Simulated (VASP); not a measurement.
**Which magnetic order does Co2CuS4 (Carrollite) take?**

Is Co2CuS4 (Carrollite) a ferromagnet or an antiferromagnet at this level? The start is a cell from a database of measured crystal structures.

Program: VASP 6.6.1. Level of theory: PBE, DFT+U (Co d 3.5 eV, Cu d 6 eV), spin-polarised, from parallel moments; plane waves and PAW (Co, Cu, S), in the first sound run; inputs show where later runs differ. Results are calculated unless marked as measured.

This is a report of a sequence of runs, with most program output left out.

### 1. Set-up

The structure is cubic, space group Fd-3m (No. 227). Conventional cell: a = 9.464 Å, b = 9.464 Å, c = 9.464 Å, α = 90.00°, β = 90.00°, γ = 90.00°. Co has 6 S at 2.30 Å nearest. Nearest to Cu lie 4 S at 2.16 Å. Nearest to S lie 1 Cu at 2.16 Å and 3 Co at 2.30 Å. Farther neighbours and most contacts between anions are not listed.

Coordinates:

```xyz
14
Lattice="0.0000 4.7320 4.7320 4.7320 0.0000 4.7320 4.7320 4.7320 0.0000" Properties=species:S:1:pos:R:3 pbc="T T T"
Co    1.1830    1.1830    1.1830
Co    1.1830    3.5490    3.5490
Co    3.5490    3.5490    1.1830
Co    3.5490    1.1830    3.5490
Cu    7.0980    7.0980    7.0980
Cu    4.7320    4.7320    4.7320
S     8.3472    8.3472    8.3472
S     3.4828    5.9812    5.9812
S     5.8488    5.8488    8.3472
S     5.9812    3.4828    5.9812
S     8.3472    5.8488    5.8488
S     3.4828    3.4828    3.4828
S     5.8488    8.3472    5.8488
S     5.9812    5.9812    3.4828
```

### 2. Magnetic order, start order ferro

Each run starts from other signs of the moments at the same geometry and cutoff; gentle mixing helps it keep them. Any wave vector in a name is a fraction of the reciprocal vectors of the first cell as typed.

Contents of INCAR:

```
SYSTEM = Co2CuS4
PREC = Normal
ENCUT = 360
EDIFF = 1E-06
NELM = 150
ISMEAR = -1
SIGMA = 0.1
LREAL = .FALSE.
ALGO = Normal
GGA = PE
NBANDS = 75
ISPIN = 2
MAGMOM = 3 3 3 3 1 1 0 0 0 0 0 0 0 0
LDAU = .TRUE.
LDAUTYPE = 2
LDAUL = 2 2 -1
LDAUU = 3.5 6 0
LDAUJ = 0 0 0
LDAUPRINT = 1
LASPH = .TRUE.
LMAXMIX = 4
LORBIT = 11
LWAVE = .FALSE.
LCHARG = .TRUE.
KPAR = 4
AMIX = 0.2
BMIX = 1E-04
AMIX_MAG = 0.8
BMIX_MAG = 1E-04
```

Contents of POSCAR:

```
Co2CuS4
1.0
    0.0000000000      4.7320000000      4.7320000000
    4.7320000000      0.0000000000      4.7320000000
    4.7320000000      4.7320000000      0.0000000000
Co Cu S
4 2 8
Direct
    0.1250000000      0.1250000000      0.1250000000
    0.6250000000      0.1250000000      0.1250000000
    0.1250000000      0.1250000000      0.6250000000
    0.1250000000      0.6250000000      0.1250000000
    0.7500000000      0.7500000000      0.7500000000
    0.5000000000      0.5000000000      0.5000000000
    0.8820000000      0.8820000000      0.8820000000
    0.8960000000      0.3680000000      0.3680000000
    0.8820000000      0.8820000000      0.3540000000
    0.3680000000      0.8960000000      0.3680000000
    0.3540000000      0.8820000000      0.8820000000
    0.3680000000      0.3680000000      0.3680000000
    0.8820000000      0.3540000000      0.8820000000
    0.3680000000      0.3680000000      0.8960000000
```

Contents of KPOINTS:

```
Automatic mesh
0
Gamma
4 4 4
0 0 0
```

The projector-augmented-wave data sets are Co, Cu and S (PBE family, release 64).

The run is started by

```bash
> mpirun -np 4 vasp_std
```

Wall time 71 s (4 MPI ranks of Intel Xeon Platinum 8259CL at 2.50GHz (Skylake/Cascade Lake), shared host); peak memory 1.1 GiB.

The k-mesh is coarse for a metal.

This step gave:

```yaml
electronic_cycles: 26
electrons: 106
free_energy_toten: -59.3692 eV
energy_at_zero_smearing: -59.2776 eV
fermi_energy: 6.375 eV
metallic: yes
```

The spin moment in the PAW sphere vanishes on all atoms.

Force by atom:

```csv
atom,x (eV/Å),y (eV/Å),z (eV/Å),size
Co1,0.00,0.00,0.00,0.00
Co2,0.00,0.00,0.00,0.00
Co3,0.00,0.00,0.00,0.00
Co4,0.00,0.00,0.00,0.00
Cu5,0.00,0.00,0.00,0.00
Cu6,0.00,0.00,0.00,0.00
S7,0.94,0.94,0.94,1.63
S8,-0.94,0.94,0.94,1.63
S9,-0.94,-0.94,0.94,1.63
S10,0.94,-0.94,0.94,1.63
S11,0.94,-0.94,-0.94,1.63
S12,-0.94,-0.94,-0.94,1.63
S13,-0.94,0.94,-0.94,1.63
S14,0.94,0.94,-0.94,1.63
```

Valence density in the ac plane at fractional y = 0.354, with atoms of S within 0.2 Å of it. It is the smooth field of the valence electrons, not physical close to the nuclei.

Ten even steps from '0' (0.1 e/Å³) to '9' (1.1 e/Å³), each cell a mean:
```
2112696794111389896
5101495177311278249
6200268578410148528
7300026998410014889
6200002466310001478
3100000133210000123
1100000123310000011
1111111123431111111
1112344323543234431
2112588753333368874
4112697795222369779
7311484177311149517
8411267478410026856
8410126898410002699
5310012465310000246
2210001122210000012
1111111111110000001
1112344311111123211
1112588742111367652
```
Columns run along a (6.7 Å), rows up along c (6.7 Å). Atoms in or near the plane, at fractional coordinates: S at (0.90, 0.37), S at (0.37, 0.37), S at (0.88, 0.88), S at (0.37, 0.90).

The largest moment at the end is 0.00 μB, and the moments of the cell sum to 0.00 μB.

### 3. Magnetic order, start order antiferro

This step: PBE, DFT+U (Co d 3.5 eV, Cu d 6 eV), spin-polarised, from moments of both signs; plane waves and PAW (Co, Cu, S) (VASP 6.6.1).

Edit INCAR of step 2 so:

```diff
@@ -12,3 +12,3 @@
 ISPIN = 2
-MAGMOM = 3 3 3 3 1 1 0 0 0 0 0 0 0 0
+MAGMOM = 3 3 -3 -3 1 -1 0 0 0 0 0 0 0 0
 LDAU = .TRUE.
```

POSCAR is that of step 2.

KPOINTS is that of step 2.

The run is started by

```bash
> mpirun -np 4 vasp_std
```

Run time: 2.1 min. Hardware: 4 MPI ranks; peak memory 1.3 GiB.

This step gave:

| Property | Result |
| --- | --- |
| electronic cycles | 27 |

Force by atom:

(Unchanged from step 2.)

Valence density in the ac plane at fractional y = 0.354, with atoms of S within 0.2 Å of it. It is the smooth field of the valence electrons, not physical close to the nuclei.

Ten even steps from '0' (0.1 e/Å³) to '9' (1.1 e/Å³), each cell a mean:
```
2112696794111389896
5101495177311278249
6200268578410148528
7300026998410014889
6200002466310001478
3100000133210000123
1100000123310000011
1111111123431111111
1112344323543234431
2112588753333368874
4112697795222369779
7311484177311149517
8411267478410026856
8410126898410002699
5310012465310000246
2210001122210000012
1111111111110000001
1112344311111123211
1112588742111367652
```
Columns run along a (6.7 Å), rows up along c (6.7 Å). Atoms in or near the plane, at fractional coordinates: S at (0.90, 0.37), S at (0.37, 0.37), S at (0.88, 0.88), S at (0.37, 0.90).

The largest moment at the end is 0.00 μB, and the moments of the cell sum to 0.00 μB.

### 4. Magnetic order, start order ferri

Edit INCAR of step 3 so:

```diff
@@ -12,3 +12,3 @@
 ISPIN = 2
-MAGMOM = 3 3 -3 -3 1 -1 0 0 0 0 0 0 0 0
+MAGMOM = 3 3 3 3 -1 -1 0 0 0 0 0 0 0 0
 LDAU = .TRUE.
@@ -23,3 +23,3 @@
 LWAVE = .FALSE.
-LCHARG = .TRUE.
+LCHARG = .FALSE.
 KPAR = 4
```

POSCAR is that of step 3.

KPOINTS is that of step 3.

The run is started by

```bash
> mpirun -np 4 vasp_std
```

It took 74 s on 4 MPI ranks; peak memory 1.1 GiB.

The largest moment at the end is 0.00 μB, and the moments of the cell sum to 0.00 μB.

### 5. Magnetic order, start order ferri

Edit INCAR of step 4 so:

```diff
@@ -12,3 +12,3 @@
 ISPIN = 2
-MAGMOM = 3 3 3 3 -1 -1 0 0 0 0 0 0 0 0
+MAGMOM = 3 3 3 -3 -1 -1 0 0 0 0 0 0 0 0
 LDAU = .TRUE.
```

POSCAR is that of step 4.

KPOINTS is that of step 4.

The run is started by

```bash
> mpirun -np 4 vasp_std
```

Wall time 2.1 min (4 MPI ranks); peak memory 1.3 GiB.

The largest moment at the end is 0.00 μB, and the moments of the cell sum to 0.00 μB.

### 6. Magnetic order, start order ferri

Edit INCAR of step 5 so:

```diff
@@ -12,3 +12,3 @@
 ISPIN = 2
-MAGMOM = 3 3 3 -3 -1 -1 0 0 0 0 0 0 0 0
+MAGMOM = 3 3 3 -3 1 -1 0 0 0 0 0 0 0 0
 LDAU = .TRUE.
```

POSCAR is that of step 5.

KPOINTS is that of step 5.

The run is started by

```bash
> mpirun -np 4 vasp_std
```

Wall time 2 min (4 MPI ranks); peak memory 1.3 GiB; 8.1 min of CPU time.

The largest moment at the end is 0.00 μB, and the moments of the cell sum to 0.00 μB.

### 7. Summary

This step: collinear magnetic orders, PBE, DFT+U (Co d 3.5 eV, Cu d 6 eV); plane waves and PAW (VASP 6.6.1).

Derived from the runs above.

This step gave:

```yaml
mean_moment_in_the_lowest_run: 0 μB
```

Orders, by row:

```csv
order,signs,energy above the lowest (meV/magnetic atom),total moment (μB),mean moment on carriers (μB),gap on the mesh (eV),"signs at the end, of the atoms given a moment"
ferro,++++++,0,-6.40e-6,0,0,000000
antiferro,++--+-,0,0,6.67e-4,0,000000
ferri,++++--,0,3.54e-4,0,0,000000
ferri,+++---,0,2.80e-4,1.67e-4,0,000000
ferri,+++-+-,0,7.73e-4,8.33e-4,0,000000
```

### 8. What came out

| Property | Result |
| --- | --- |
| lowest order | nm |
| mean moment in the lowest run | 0 μB |

What this shows: The lowest run started as ferro and holds 0.00 μB on average over the atoms that were given a moment. The starts ferro, antiferro, ferri, ferri and ferri ended within 0.5 meV of each other, with moments of like size, so they probably reached one state. The lowest state carries next to no moment. The starts ferro, antiferro, ferri, ferri and ferri ended with other signs than typed, or lost moments. On this k mesh the moments and energy differences of a metal are not converged, and no denser mesh was tried, so the order found is tentative. Only these collinear orders were tried, and their comparison leaves spin-orbit coupling out.

[Lines on the potential files, build, host, timing and source positions are cut from VASP's logs without a mark.]

[Logs are printed without paths, hosts, clocks, repeated set-up lines and the standing remarks that a program may print on its own settings, such as how far it seeks lower states.]

[Hosts, paths, dates, database ids (printed as entryN), source tags and the programs' standing remarks are cut or masked in the printed files.]

[Runs that stopped without an error message from VASP are left out.]

[In band tables of VASP the shares of atoms and orbitals are scaled to a sum of 1 inside the atoms' spheres.]
